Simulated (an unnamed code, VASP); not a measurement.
# Cross-check of CsBr between VASP and the unnamed code

One calculation is typed for both programs; each brings its own data sets. How far apart do they land? The cell is taken from a series of runs on this material, whose earlier steps may have relaxed, scaled, displaced or heated it; both programs get it as it stands.

Calculated with the unnamed code; plane waves, with VASP 6.6.1 beside it; LDA, spin-orbit coupling.

**1. The starting structure**

Symmetry: Pm-3m, No. 221, cubic system. The conventional cell has a = 4.326 Å, b = 4.326 Å, c = 4.326 Å, α = 90.00°, β = 90.00°, γ = 90.00°. Cs has 8 Br at 3.75 Å nearest. Nearest to Br lie 8 Cs at 3.75 Å. Farther neighbours and most contacts between anions are not listed.

**2. The unnamed code: relaxation of cell and atoms, LDA, spin-orbit coupling**

The unnamed code runs on its fully relativistic PAW (standard-fr) files.

The relaxed volume is the usual yardstick between codes: in a stiff, nearly cubic crystal its relative difference is about their pressure difference at one cell divided by the bulk modulus.

The input, input.yaml:

```yaml
crystal:
  lattice:
    - [4.32562222, 0.0, 0.0]
    - [0.0, 4.32562222, 0.0]
    - [0.0, 0.0, 4.32562222]
  atoms:
    - { symbol: Cs, position: [0.0, 0.0, 0.0] }
    - { symbol: Br, position: [0.5, 0.5, 0.5] }
kpoints:
  mp_grid: { grid: [6, 6, 6] }
hamiltonian:
  xc: lda
  pseudopotentials: { kind: paw_fr }
scf:
  occupations: { method: gaussian, width: 0.02 }
output:
  forces: true
  stress: true
  eigenvalues: true
magnetization:
  noncollinear: true
  spin_orbit: true
relax:
  adjacent_minimum: "off"
  f_tol: 0.005
  max_steps: 60
  cell: { stress_tol: 0.03 }
```

The run is started by

```console
$ dft run input.yaml --threads 4 --pin off --max-ram 8192MiB --backend cpu --events-out ev --progress --plain --runs-dir out
```

Numbers of over 12 decimals in the logs are rounded to 6 here.

What it wrote:

```text
Engine: dft, aarch64-unknown-linux-gnu
Pseudopotentials: kind: paw_fr
Pseudopotential: Cs, paw_fr, valence charge 9, recommended cutoff 420 eV (normal), Cs.paw#standard-fr
Pseudopotential: Br, paw_fr, valence charge 7, recommended cutoff 420 eV (normal), Br.paw#standard-fr
Functional definition: SPW92
  exchange = slater_x
  correlation = pw_c
non-collinear run that drives no moment, with spin-orbit: no starting moment large enough to seed its density (crystal.atoms[].spin), no starting occupations that ask for one, no magnetisation constraint and no magnetic field, so the semilocal B_xc is pinned to zero
Crystal: 2 atoms, lattice volume = 80.937 Å³
Basis set: ecut = 420 eV, 1575 PW (Γ)
Bands: 24, of which v1, the nominal top of the filled ones, is band 16 counted from 1 (15 counted from 0)
Symmetry: 48 space group operations + 48 with time reversal
Magnetic group: BNS 221.93 (UNI 1595), of the structure as read, at distance tolerance 4.3e-5 Å
k-points: 20 of 216
Projection manifold: j_resolved (fully-relativistic pseudo-atomic orbitals)
Non-local potential: Cs, projectors of the file, l = 0: 3, l = 1: 4, l = 2: 4, l = 3: 4
Non-local potential: Br, projectors of the file, l = 0: 2, l = 1: 4, l = 2: 4
PAW form: soft (Blöchl's): semilocal exchange-correlation on the pseudo side does not see the compensation charge
PAW frozen core: Cs, regenerated for the run's functional, and the local potential with it (the file was generated under x = pbe(κ = 0.804, μ = 0.219515), c = pbe(β = 0.066725))
PAW frozen core: Br, regenerated for the run's functional, and the local potential with it (the file was generated under x = pbe(κ = 0.804, μ = 0.219515), c = pbe(β = 0.066725))
PAW one-centre angular grid: Cs, 194 points (default); XC on 64 Gauss nodes
PAW one-centre angular grid: Br, 110 points (default); XC on 64 Gauss nodes
Initial density: superposition of atomic densities (chi_scale 0.1, normalization cell, long waves kept (reshape's long-wave potential 0.00 eV rms))
Initial wavefunctions: pseudopotential atomic-orbital guess
Functional: x = slater, c = lda
SCF iter   1: F=—  HF=-8207.304276 eV  |F-HF|=—  |Δ(HF+E_count)|=         —  Δρ=2.70e-2  dr2=1.38e0  dr2_m=0.00e0 (ungated)  ethr=3.10e-3  |M|=0.00e0 ∫|m|=0.00e0 μB  |m|>n=0.0e0 m-floor=0.0e0 τ_xc=0.0e0  β_m=0.30  ⟨swp⟩=10.3  Hψ=1668  notcnv=0
preconditioner: auto → Resta (q_TF=auto, 2.082 Å⁻¹)  ε∞=2.9  [insulator: Δε(μ)=2.828 eV  Ē_g=11.180 eV  σ=0.020 eV  W_gap=1.00  n_scr=18 (ndim 8)  ℏωp=15.4 eV  f_vac=0.000  D(μ)=0.00/eV (n_scr^D=0)  ε∞_Penn≈2.9]
spin=Noncollinear: Resta preconditioning applied to the charge; magnetization (m_x, m_y, m_z) channels mix plain (no charge-response kernel on spin).
SCF iter   2: F=—  HF=-8206.953017 eV  |F-HF|=—  |Δ(HF+E_count)|=   3.51e-1  Δρ=1.49e-2  dr2=4.67e-1  dr2_m=0.00e0 (ungated)  ethr=3.10e-3  |M|=0.00e0 ∫|m|=0.00e0 μB  |m|>n=0.0e0 m-floor=0.0e0 τ_xc=0.0e0  β_m=0.50  ⟨swp⟩=3.3  Hψ=475  notcnv=0  defer=56
SCF iter   3: F=—  HF=-8206.769101 eV  |F-HF|=—  |Δ(HF+E_count)|=   1.84e-1  Δρ=3.26e-3  dr2=1.50e-2  dr2_m=0.00e0 (ungated)  ethr=2.92e-3  |M|=0.00e0 ∫|m|=0.00e0 μB  |m|>n=0.0e0 m-floor=0.0e0 τ_xc=0.0e0  β_m=0.75  ⟨swp⟩=3.8  Hψ=508  notcnv=0  defer=56
SCF iter   4: F=—  HF=-8206.762718 eV  |F-HF|=—  |Δ(HF+E_count)|=   6.38e-3  Δρ=5.31e-4  dr2=3.39e-4  dr2_m=0.00e0 (ungated)  ethr=9.35e-5  |M|=0.00e0 ∫|m|=0.00e0 μB  |m|>n=0.0e0 m-floor=0.0e0 τ_xc=0.0e0  β_m=0.77  ⟨swp⟩=3.4  Hψ=545  notcnv=0  defer=56
SCF iter   5: F=—  HF=-8206.762728 eV  |F-HF|=—  |Δ(HF+E_count)|=   9.69e-6  Δρ=1.65e-4  dr2=2.30e-5  dr2_m=0.00e0 (ungated)  ethr=2.12e-6  |M|=0.00e0 ∫|m|=0.00e0 μB  |m|>n=0.0e0 m-floor=0.0e0 τ_xc=0.0e0  β_m=0.89  ⟨swp⟩=2.4  Hψ=330  notcnv=0  defer=56
SCF iter   6: F=—  HF=-8206.762736 eV  |F-HF|=—  |Δ(HF+E_count)|=   8.25e-6  Δρ=1.58e-5  dr2=2.19e-7  dr2_m=0.00e0 (ungated)  ethr=1.44e-7  |M|=0.00e0 ∫|m|=0.00e0 μB  |m|>n=0.0e0 m-floor=0.0e0 τ_xc=0.0e0  β_m=0.94  ⟨swp⟩=2.3  Hψ=338  notcnv=0  defer=56
SCF iter   7: F=-8206.762736 eV  HF=-8206.762736 eV  |F-HF|=5.82e-11  |Δ(HF+E_count)|=   1.51e-7  Δρ=1.97e-6  dr2=2.58e-9  dr2_m=0.00e0 (ungated)  ethr=6.25e-10  |M|=0.00e0 ∫|m|=0.00e0 μB  |m|>n=0.0e0 m-floor=0.0e0 τ_xc=0.0e0  ⟨swp⟩=12.8  Hψ=1482  notcnv=0
SCF 1 converged in 7 iterations: F = -8206.762736 eV  dr2 = 2.58e-9
  greatest PAW one-centre occupation: 0.928 electrons in one spin orbital (limit 2), on the Cs atom at site 0 (counted from 0), in its partial waves of l = 0
relax step   1: F+E_penalty+E_count = -8206.76273605 eV  Δ(F+E_penalty+E_count) = +0.000e0 eV  max|allowed force component| = 7.511e-30 eV/Å  Δτ_max = 0.0000 Å  P = -1.973 GPa  Ω = 80.937 Å³  (7 SCF iters, dr2 threshold 1.00e-7 eV, accepted)
[...]
relax step   3: F+E_penalty+E_count = -8206.83033696 eV  Δ(F+E_penalty+E_count) = -2.324e-2 eV  max|allowed force component| = 1.369e-31 eV/Å  Δτ_max = 0.0000 Å  P = +0.645 GPa  Ω = 68.963 Å³  energy of the carried Pulay correction = +8.564e-4 eV  (5 SCF iters, dr2 threshold 2.00e-7 eV, accepted)
[...]
relax step   4: F+E_penalty+E_count = -8206.83405852 eV  Δ(F+E_penalty+E_count) = -3.722e-3 eV  max|allowed force component| = 5.259e-31 eV/Å  Δτ_max = 0.0000 Å  P = -0.007 GPa  Ω = 70.966 Å³  energy of the carried Pulay correction = +7.037e-4 eV  (4 SCF iters, dr2 threshold 2.00e-7 eV, accepted)
[...]
relax step   5: F+E_penalty+E_count = -8206.83332499 eV  Δ(F+E_penalty+E_count) = +7.335e-4 eV  max|allowed force component| = 8.546e-31 eV/Å  Δτ_max = 0.0000 Å  P = -0.006 GPa  Ω = 70.966 Å³  stress off target by 5.69e-3 GPa  SCF on the basis re-selected at this cell (its energy is not comparable with the rows above)  (6 SCF iters)
basis re-selected at this cell: Δ(F+E_penalty+E_count) = +7.335e-4 eV, ΔP = +0.001 GPa vs the last step (what re-selecting the basis moved, of the pressure what is left beyond the Pulay correction that the steps carried, after the strain that the cell walked since its last selection, with what the two solves' SCF thresholds leave and, on support functions, any second-order correction that the steps lacked; it is no m [...]
SCF converged after 6 iterations
Magnetization: |M| = 0.0000 μB,  M = (+0.0000, +0.0000, +0.0000) μB
Absolute magnetization: 0.0000 μB (∫|m|)
  site 0: m = (+0.0000, +0.0000, +0.0000) μB, |m| = 0.0000 μB  (R = 1.48 Å)
  site 1: m = (+0.0000, +0.0000, +0.0000) μB, |m| = 0.0000 μB  (R = 1.48 Å)
Free energy (F): -8206.833325 eV
Harris-Foulkes:  -8206.833325 eV  (|F-HF|=3.64e-12)
Internal energy: -8206.833325 eV  (E = F + TS)
E sigma→0 (E₀):  -8206.833325 eV
Fermi energy:    6.133255 eV
--- Per-component energies (eV) ---
  E_band       = -46.938427
  E_kinetic    = 278.693560
  E_local      = -378.310077  (includes V_loc(G=0)·N_el)
  E_nonlocal   = 104.346987
  E_hartree    = 108.836453
  E_xc         = -435.772781
  E_vxc        = -233.738681  (∫ρ·V_xc dr)
  E_paw        = -7067.952049  (= ΣΔE_a)
  E_vpaw       = -35.603123  (= ΣTr[D̂ρ^β])
  E_aug_tail   = -0.000001  (compensation charges beyond the density's cutoff)
  E_ewald      = -817.153915
  E_core_change = 0.478498  (= ΣΔE_core)
  E_smearing   = -0.000000  (= −TS)
  E_closure    = -0.000000  (closes the sum)
  Σ components = -8206.833325   (vs F -8206.833325, Δ=0.00e0)
--- Forces (eV/Å), atoms counted from 1 ---
  atom   1  Cs     0.00000000    -0.00000000     0.00000000
  atom   2  Br    -0.00000000    -0.00000000     0.00000000
  max |Σ_I F_I| component: 2.24e-30 eV/Å
--- Stress (GPa, compression-positive) ---
       -0.005686       0.000000      -0.000000
        0.000000      -0.005686       0.000000
       -0.000000       0.000000      -0.005686
  P = ⅓ Tr σ = -0.0057 GPa (-0.057 kbar)
--- Band table (eV; the first three rows and the last of 20) ---
  k-point 0: bands = [... 12 lower, 3.9696, 3.9696, 3.9696, 3.9696, 8.2969, 8.2969, 8.2969, 8.2969, ... 4 higher]
  k-point 1: bands = [... 12 lower, 3.6478, 3.6478, 3.8798, 3.8798, 8.4923, 8.4923, 9.0076, 9.0076, ... 4 higher]
  k-point 2: bands = [... 12 lower, 3.3891, 3.3891, 3.6923, 3.6923, 9.0227, 9.0227, 10.5255, 10.5255, ... 4 higher]
  k-point 19: bands = [... 12 lower, 2.3518, 2.3518, 2.3518, 2.3518, 12.3232, 12.3232, 12.5310, 12.5310, ... 4 higher]
--- Relaxed structure (4 steps of the walk, 4 accepted, 1 SCFs on fresh bases) ---
  F+E_penalty+E_count = -8206.83332499 eV   max|allowed force component| = 8.546e-31 eV/Å   (the final SCF, on the basis selected at the relaxed cell)
  cell:  # Å, volume = 70.9659 Å³
    - [4.140155, 0, 0]
    - [0, 4.140155, 0]
    - [0, 0, 4.140155]
  atoms:
    - { symbol: Cs, position: [0, 0, 0] }
    - { symbol: Br, position: [0.5, 0.5, 0.5] }
```

Elapsed: 11 s, on 4 threads of Arm Neoverse V1, shared host; peak memory 0.56 GiB.

(Part 1 of 2 ends here.)

[Lines on the potential files, build, host, timing and source positions are cut from VASP's logs without a mark.]

[Logs are printed without paths, hosts, clocks, repeated set-up lines and the standing remarks that a program may print on its own settings, such as how far it seeks lower states.]

[Hosts, paths, dates, database ids (printed as entryN), source tags and the programs' standing remarks are cut or masked in the printed files.]

[VASP runs that did not converge can be left out without a line of their own.]
